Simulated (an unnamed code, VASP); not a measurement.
**One calculation of BaZn, two programs**

```
CELL_PARAMETERS angstrom
4.07851 0.00000 0.00000
0.00000 4.07851 0.00000
0.00000 0.00000 4.07851
ATOMIC_POSITIONS crystal
Ba 0.00000 0.00000 0.00000
Zn 0.50000 0.50000 0.50000
```

The cell comes from a database or a generator and needn't be the stable form of this composition.

Alike in both runs: task single point; functional PBE; k mesh 14 × 14 × 14; occupations gaussian, width 0.15 eV; no spin polarisation.

|  | VASP | unnamed code |
| --- | --- | --- |
| version | VASP 6.6.1 | unnamed code |
| potentials or method | VASP PAW PBE potentials, release 64 (Ba_sv, Zn) | scalar-relativistic, plane waves, PAW |
| plane-wave cutoff (eV) | 520 | 420 |
| valence electrons in the cell | 22 | 22 |

The unnamed code gave:

```
gap on the k mesh at the Fermi level (eV) : none
pressure (GPa)                            : 0.3
```

**Question.** Estimate VASP's values.

**Answer.** gap on the k mesh at the Fermi level (eV): none; pressure (GPa): 0.6.

A gap of «none» marks a metal or a gap that the smearing closes.

Spin-orbit coupling is left out, which matters for the levels of Ba.
